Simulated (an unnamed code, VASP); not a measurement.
# Ge (amorphous Ge): VASP beside the unnamed code

One calculation is typed for both programs; each brings its own data sets. How far apart do they land? Of the first pair: The structure shown is the start of the unnamed-code relaxation below; VASP solves that cell, so the two are compared at the walk's first step.

Program: the unnamed code. Level of theory: plane waves, with VASP 6.6.1 beside it; r2SCAN. Results are calculated unless marked as measured.

### Step 1. The starting structure

The cell holds 61 atoms: 61 Ge. Cell: a = 11.099 Å, b = 11.099 Å, c = 11.099 Å, α = 90.0°, β = 90.0°, γ = 90.0°. As first built, before any earlier steps moved the atoms or strained the cell (in the runner's words): 61 atoms (61 Ge) placed at random at 5.38 g/cm^3, melted at 3500 K for 10 ps at fixed volume with the Tersoff potential (Tersoff, Phys. Rev. B 39, 5566 (1989)). Quenched from 3500 K to 100 K at 5 K/ps and fixed volume, held 5 ps, then minimised at fixed cell.

### Step 2. The unnamed code: relaxation, r2SCAN

The unnamed code runs on its PAW soft_1 files.

The two programs are compared at the cell with which this relaxation starts, whose forces are those of its first step.

The input, input.yaml:

```yaml
crystal:
  lattice:
    - [11.0988, 0.0, 0.0]
    - [0.0, 11.0988, 0.0]
    - [0.0, 0.0, 11.0988]
  atoms:
    - { symbol: Ge, position: [0.05299, 0.75775, 0.14608] }
    - { symbol: Ge, position: [0.42476, 0.84656, 0.59364] }
    - { symbol: Ge, position: [0.52053, 0.40383, 0.96322] }
    - { symbol: Ge, position: [0.3418, 0.19174, 0.71331] }
    - { symbol: Ge, position: [0.44794, 0.12015, 0.15981] }
    - { symbol: Ge, position: [0.9145, 0.91459, 0.20943] }
    - { symbol: Ge, position: [0.56897, 0.79509, 0.26806] }
    - { symbol: Ge, position: [0.83435, 0.6777, 0.47203] }
    - { symbol: Ge, position: [0.63556, 0.27698, 0.3388] }
    - { symbol: Ge, position: [0.53136, 0.67228, 0.68756] }
    - { symbol: Ge, position: [0.42446, 0.98398, 0.76257] }
    - { symbol: Ge, position: [0.90151, 0.88456, 0.42654] }
    - { symbol: Ge, position: [0.48256, 0.48378, 0.60342] }
    - { symbol: Ge, position: [0.71078, 0.87044, 0.11502] }
    - { symbol: Ge, position: [0.62425, 0.05288, 0.82393] }
    - { symbol: Ge, position: [0.55269, 0.4651, 0.39806] }
    - { symbol: Ge, position: [0.96394, 0.30705, 0.47782] }
    - { symbol: Ge, position: [0.37672, 0.32586, 0.11829] }
    - { symbol: Ge, position: [0.3417, 0.6836, 0.9844] }
    - { symbol: Ge, position: [0.74611, 0.70343, 0.67045] }
    - { symbol: Ge, position: [0.06395, 0.4182, 0.05101] }
    - { symbol: Ge, position: [0.50627, 0.32993, 0.75441] }
    - { symbol: Ge, position: [0.18389, 0.23949, 0.0571] }
    - { symbol: Ge, position: [0.23227, 0.81066, 0.26992] }
    - { symbol: Ge, position: [0.07858, 0.81071, 0.92463] }
    - { symbol: Ge, position: [0.04766, 0.08094, 0.72484] }
    - { symbol: Ge, position: [0.47419, 0.13244, 0.37305] }
    - { symbol: Ge, position: [0.76559, 0.21334, 0.50224] }
    - { symbol: Ge, position: [0.13872, 0.62374, 0.56448] }
    - { symbol: Ge, position: [0.74473, 0.99446, 0.52249] }
    - { symbol: Ge, position: [0.6812, 0.62207, 0.33124] }
    - { symbol: Ge, position: [0.08388, 0.09373, 0.19413] }
    - { symbol: Ge, position: [0.38537, 0.68001, 0.20141] }
    - { symbol: Ge, position: [0.84788, 0.36461, 0.80642] }
    - { symbol: Ge, position: [0.99035, 0.52572, 0.42605] }
    - { symbol: Ge, position: [0.28429, 0.90243, 0.92919] }
    - { symbol: Ge, position: [0.36262, 0.47701, 0.28691] }
    - { symbol: Ge, position: [0.21168, 0.38086, 0.72251] }
    - { symbol: Ge, position: [0.07681, 0.97313, 0.52965] }
    - { symbol: Ge, position: [0.85228, 0.5869, 0.8175] }
    - { symbol: Ge, position: [0.69398, 0.23876, 0.71346] }
    - { symbol: Ge, position: [0.53253, 0.6221, 0.90567] }
    - { symbol: Ge, position: [0.68492, 0.32199, 0.11204] }
    - { symbol: Ge, position: [0.93419, 0.96368, 0.86391] }
    - { symbol: Ge, position: [0.98677, 0.55597, 0.2024] }
    - { symbol: Ge, position: [0.1084, 0.15422, 0.40764] }
    - { symbol: Ge, position: [0.01479, 0.29358, 0.68808] }
    - { symbol: Ge, position: [0.72986, 0.67683, 0.99072] }
    - { symbol: Ge, position: [0.88689, 0.08063, 0.04451] }
    - { symbol: Ge, position: [0.64816, 0.08146, 0.04464] }
    - { symbol: Ge, position: [0.19592, 0.52082, 0.90229] }
    - { symbol: Ge, position: [0.27515, 0.98498, 0.13825] }
    - { symbol: Ge, position: [0.30377, 0.22023, 0.48716] }
    - { symbol: Ge, position: [0.77193, 0.53577, 0.15404] }
    - { symbol: Ge, position: [0.20539, 0.1143, 0.87496] }
    - { symbol: Ge, position: [0.8817, 0.29994, 0.00787] }
    - { symbol: Ge, position: [0.22553, 0.81413, 0.49542] }
    - { symbol: Ge, position: [0.54977, 0.93637, 0.43845] }
    - { symbol: Ge, position: [0.0623, 0.64356, 0.78177] }
    - { symbol: Ge, position: [0.2824, 0.45389, 0.5128] }
    - { symbol: Ge, position: [0.7656, 0.91514, 0.731] }
kpoints:
  mp_grid: { grid: [1, 1, 1] }
hamiltonian:
  xc: r2scan
  pseudopotentials: { kind: paw, paw: { folder: soft_1 } }
scf:
  occupations: { method: gaussian, width: 0.025 }
output:
  forces: true
relax:
  f_tol: 0.05
  max_steps: 120
```

Launch:

```sh
dft run input.yaml --threads 8 --pin off --max-ram 15872MiB --backend cpu --events-out ev --progress --plain --runs-dir out
```

Numbers of over 12 decimals in the logs are rounded to 6 here.

Output:

```text
Engine: dft, x86_64-unknown-linux-gnu
Pseudopotentials: kind: paw
Pseudopotential: Ge, paw, valence charge 14, recommended cutoff 500 eV (meta_gga), soft_1/Ge.paw
Functional definition: r2SCAN
  parameter k0 = 0.174
  parameter k1 = 0.065
  parameter a1 = 4.9479
  exchange = r2scan_x(k0 = k0, k1 = k1, a1 = a1)
  correlation = r2scan_c
Crystal: 61 atoms, lattice volume = 1367.187 Å³
Basis set: ecut = 500 eV, 34697 PW (Γ), exchange–correlation on 324×324×324 points (64 copies of the dense FFT grid, shifted against one another)
Bands: 513, of which v1, the nominal top of the filled ones, is band 427 counted from 1 (426 counted from 0)
Symmetry: 1 space group operations
Space group: P1 (ITA 1), of the structure as read, at distance tolerance 1.1e-4 Å
k-points: 1
Non-local potential: Ge, projectors of the file, l = 0: 2, l = 1: 2, l = 2: 3, l = 3: 1
PAW form: soft (Blöchl's): semilocal exchange-correlation on the pseudo side does not see the compensation charge
PAW frozen core: Ge, regenerated for the run's functional (the file was generated under x = pbe(κ = 0.804, μ = 0.219515), c = pbe(β = 0.066725))
PAW one-centre angular grid: Ge, 590 points (default); XC on 160 Gauss nodes
Initial density: superposition of atomic densities (chi_scale 0.1, normalization cell)
Initial wavefunctions: pseudopotential atomic-orbital guess
Functional: x = r2scan, c = r2scan; τ floored in thin density (d = 2e-4 eV/Å³)
iter 1 solved again at ethr=1.89e-3 eV; its pass at ethr=3.10e-3 eV (dr2=1.62e1 eV) is discarded
SCF iter   1: F=—  HF=-262458.382662 eV  |F-HF|=—  |Δ(HF+E_count)|=         —  Δρ=3.56e-2  dr2=1.62e1  dr2_τ=1.49e-1  ethr=1.89e-3  ⟨swp⟩=1.0  Hψ=2435  notcnv=0
preconditioner: auto → Resta (q_TF=auto, 2.522 Å⁻¹)  ε∞=2.6  [insulator: Δε(μ)=0.118 eV  Ē_g=23.114 eV  σ=0.025 eV  W_gap=1.00  n_scr=364 (ndim 8)  ℏωp=29.3 eV  f_vac=0.028  D(μ)=0.35/eV (n_scr^D=0)  ε∞_Penn≈2.6]
SCF iter   2: F=—  HF=-262459.087990 eV  |F-HF|=—  |Δ(HF+E_count)|=   7.05e-1  Δρ=2.11e-2  dr2=5.19e0  dr2_τ=2.73e-2  ethr=1.89e-3  ⟨swp⟩=5.0  Hψ=675  notcnv=0
preconditioner: auto → LDOS  [insulator: Δε(μ)=0.048 eV  Ē_g=23.069 eV  σ=0.025 eV  W_gap=0.83  n_scr=364 (ndim 8)  ℏωp=29.3 eV  f_vac=0.039  D(μ)=35.86/eV (n_scr^D=250)  ε∞_Penn≈2.6  β→1.0]
SCF iter   3: F=—  HF=-262460.011943 eV  |F-HF|=—  |Δ(HF+E_count)|=   9.24e-1  Δρ=4.99e-3  dr2=5.55e-1  dr2_τ=4.86e-3  ethr=6.08e-4  ⟨swp⟩=2.0  Hψ=720  notcnv=0  defer=81
SCF iter   4: F=—  HF=-262459.911850 eV  |F-HF|=—  |Δ(HF+E_count)|=   1.00e-1  Δρ=3.03e-3  dr2=4.82e-1  dr2_τ=1.05e-3  ethr=6.50e-5  ⟨swp⟩=3.0  Hψ=865  notcnv=0  defer=63
automatic band count: iteration 4 solves 495 bands in place of 513: the levels show a gap, and the empty bands left out lie too high to hold charge; the band table lists the bands solved (type scf.n_extra_bands for more)
SCF iter   5: F=—  HF=-262459.823869 eV  |F-HF|=—  |Δ(HF+E_count)|=   8.80e-2  Δρ=1.35e-3  dr2=1.32e-1  dr2_τ=1.49e-4  ethr=5.64e-5  ⟨swp⟩=2.0  Hψ=626  notcnv=0  defer=63
SCF iter   6: F=—  HF=-262459.807448 eV  |F-HF|=—  |Δ(HF+E_count)|=   1.64e-2  Δρ=5.19e-4  dr2=1.12e-2  dr2_τ=2.54e-5  ethr=1.54e-5  ⟨swp⟩=2.0  Hψ=522  notcnv=0  defer=63
SCF iter   7: F=—  HF=-262459.807706 eV  |F-HF|=—  |Δ(HF+E_count)|=   2.58e-4  Δρ=2.45e-4  dr2=2.35e-3  dr2_τ=5.25e-6  ethr=1.31e-6  ⟨swp⟩=2.0  Hψ=630  notcnv=0  defer=63
SCF iter   8: F=—  HF=-262459.807505 eV  |F-HF|=—  |Δ(HF+E_count)|=   2.01e-4  Δρ=1.20e-4  dr2=5.07e-4  dr2_τ=1.36e-6  ethr=2.75e-7  ⟨swp⟩=2.0  Hψ=860  notcnv=0  defer=63
SCF iter   9: F=—  HF=-262459.807438 eV  |F-HF|=—  |Δ(HF+E_count)|=   6.63e-5  Δρ=6.05e-5  dr2=1.21e-4  dr2_τ=3.00e-7  ethr=5.93e-8  ⟨swp⟩=2.0  Hψ=723  notcnv=0  defer=63
SCF iter  10: F=-262459.807405 eV  HF=-262459.807429 eV  |F-HF|=2.41e-5  |Δ(HF+E_count)|=   9.45e-6  Δρ=2.93e-5  dr2=3.16e-5  dr2_τ=1.11e-7  ethr=7.32e-9  ⟨swp⟩=2.0  Hψ=1494  notcnv=0
SCF 1 converged in 10 iterations: F = -262459.807405 eV  dr2 = 3.16e-5
  greatest PAW one-centre occupation: 0.998 electrons in one spin orbital (limit 2), on the Ge atom at site 54 (counted from 0), in its partial waves of l = 2
relax step   1: F+E_penalty+E_count = -262459.80740478 eV  Δ(F+E_penalty+E_count) = +0.000e0 eV  max|allowed force component| = 1.470e0 eV/Å  Δτ_max = 0.0000 Å  (10 SCF iters, dr2 threshold 6.25e-5 eV, accepted)
Initial density: handed on by an earlier stage of this run
Initial wavefunctions: those handed on with the density
iter 1 solved again at ethr=3.36e-5 eV; its pass at ethr=3.10e-3 eV (dr2=2.87e-1 eV) is discarded
SCF iter   1: F=—  HF=-262460.125862 eV  |F-HF|=—  |Δ(HF+E_count)|=         —  Δρ=6.00e-3  dr2=2.84e-1  dr2_τ=3.66e-1  ethr=3.36e-5  ⟨swp⟩=2.0  Hψ=1427  notcnv=0  defer=63
[...]
E_vtau       = 219.639347  (kinetic-family band-sum trace: ∫τ·v_τ [+ j·A + Jᵃ·Aᵃ] dr)
  E_ewald      = -81155.588605
  E_core_change = -66.231400  (= ΣΔE_core)
  E_smearing   = -0.000000  (= −TS)
  E_closure    = 0.000000  (closes the sum)
  Σ components = -262461.507401   (vs F -262461.507401, Δ=0.00e0)
--- Forces (eV/Å), atoms counted from 1 ---
  atom   1  Ge    -0.00823400     0.02492742    -0.00547337
  atom   2  Ge    -0.00105176    -0.01489489    -0.01745036
  atom   3  Ge    -0.01111265    -0.01214353    -0.01065437
  atom   4  Ge    -0.00845724     0.00835938    -0.00859532
  atom   5  Ge    -0.01247441     0.01494403     0.00386955
  atom   6  Ge     0.03432268    -0.01462323     0.03645048
  atom   7  Ge    -0.00518057     0.00953940     0.00702040
  atom   8  Ge     0.00955978    -0.01381331     0.00152698
  atom   9  Ge     0.00826061    -0.01263714     0.01987317
  atom  10  Ge     0.00525945     0.00175835     0.00768578
  atom  11  Ge    -0.00016412    -0.00129924     0.00893328
  atom  12  Ge     0.00226874    -0.00101521    -0.02623347
  atom  13  Ge    -0.00707331     0.00377009    -0.00310699
  atom  14  Ge    -0.02107137    -0.00129397    -0.03681517
  atom  15  Ge    -0.00210042     0.00414363     0.00542824
  atom  16  Ge    -0.01043189     0.01061937     0.00216765
  atom  17  Ge    -0.00241785     0.00430128    -0.00434722
  atom  18  Ge    -0.00792002    -0.00082212    -0.01174139
  atom  19  Ge    -0.00333243    -0.01821964     0.00718081
  atom  20  Ge    -0.01269918    -0.00860610    -0.01067181
  atom  21  Ge     0.00592753    -0.01588384     0.01302466
  atom  22  Ge     0.00744240     0.00271493    -0.00205885
  atom  23  Ge    -0.02636744    -0.00914965     0.03047754
  atom  24  Ge    -0.01005909    -0.01061996     0.01795463
[...]
atom  54  Ge    -0.02958318     0.00269498     0.01604115
  atom  55  Ge     0.00603385    -0.01093947    -0.01409902
  atom  56  Ge     0.03632822     0.01655882    -0.01891468
  atom  57  Ge     0.00998247     0.00322952     0.00626916
  atom  58  Ge     0.00356979    -0.00268855     0.00083162
  atom  59  Ge    -0.02015200     0.00716805     0.01610937
  atom  60  Ge     0.01344018    -0.01881179     0.00640154
  atom  61  Ge     0.00553940    -0.00421354     0.01044262
  max |Σ_I F_I| component: 1.82e-5 eV/Å
--- Relaxed structure (8 steps of the walk, 8 accepted, 0 SCFs on fresh bases) ---
  F+E_penalty+E_count = -262461.50740068 eV   max|allowed force component| = 4.027e-2 eV/Å
  atoms:
    - { symbol: Ge, position: [0.050427, 0.768944, 0.142490] }
    - { symbol: Ge, position: [0.429190, 0.835919, 0.589021] }
    - { symbol: Ge, position: [0.524458, 0.404969, 0.971690] }
    - { symbol: Ge, position: [0.345637, 0.188980, 0.718109] }
    - { symbol: Ge, position: [0.452034, 0.120203, 0.142126] }
    - { symbol: Ge, position: [0.920806, 0.939691, 0.197681] }
    - { symbol: Ge, position: [0.559204, 0.793927, 0.264533] }
    - { symbol: Ge, position: [0.838804, 0.686113, 0.466016] }
    - { symbol: Ge, position: [0.643486, 0.272978, 0.331525] }
    - { symbol: Ge, position: [0.536292, 0.665025, 0.685976] }
    - { symbol: Ge, position: [0.404772, 0.975972, 0.754994] }
    - { symbol: Ge, position: [0.916056, 0.890487, 0.419619] }
    - { symbol: Ge, position: [0.488476, 0.474176, 0.605801] }
    - { symbol: Ge, position: [0.708018, 0.860628, 0.113078] }
    - { symbol: Ge, position: [0.612138, 0.031000, 0.807959] }
    - { symbol: Ge, position: [0.560523, 0.459237, 0.403302] }
    - { symbol: Ge, position: [0.967840, 0.310286, 0.486450] }
    - { symbol: Ge, position: [0.368831, 0.325453, 0.118262] }
    - { symbol: Ge, position: [0.341706, 0.685650, 0.985559] }
    - { symbol: Ge, position: [0.749090, 0.695722, 0.663393] }
    - { symbol: Ge, position: [0.053642, 0.435661, 0.046963] }
    - { symbol: Ge, position: [0.509758, 0.323645, 0.762581] }
    - { symbol: Ge, position: [0.166625, 0.255532, 0.069249] }
    - { symbol: Ge, position: [0.234210, 0.803916, 0.269491] }
[...]
- { symbol: Ge, position: [0.765292, 0.550163, 0.168007] }
    - { symbol: Ge, position: [0.213854, 0.130001, 0.889776] }
    - { symbol: Ge, position: [0.879427, 0.302416, 0.012424] }
    - { symbol: Ge, position: [0.229635, 0.810418, 0.491784] }
    - { symbol: Ge, position: [0.550480, 0.940397, 0.434071] }
    - { symbol: Ge, position: [0.061427, 0.647330, 0.770518] }
    - { symbol: Ge, position: [0.286982, 0.454745, 0.533228] }
    - { symbol: Ge, position: [0.762088, 0.904449, 0.718501] }
```

It took 2 min on 8 threads of AMD EPYC 7B13 (Zen 3), shared host; peak memory 4 GiB.

(Part 1 of 2 ends here.)

[Lines on the potential files, build, host, timing and source positions are cut from VASP's logs without a mark.]

[Logs are printed without paths, hosts, clocks, repeated set-up lines and the standing remarks that a program may print on its own settings, such as how far it seeks lower states.]

[Hosts, paths, dates, database ids (printed as entryN), source tags and the programs' standing remarks are cut or masked in the printed files.]

[VASP runs that did not converge can be left out without a line of their own.]
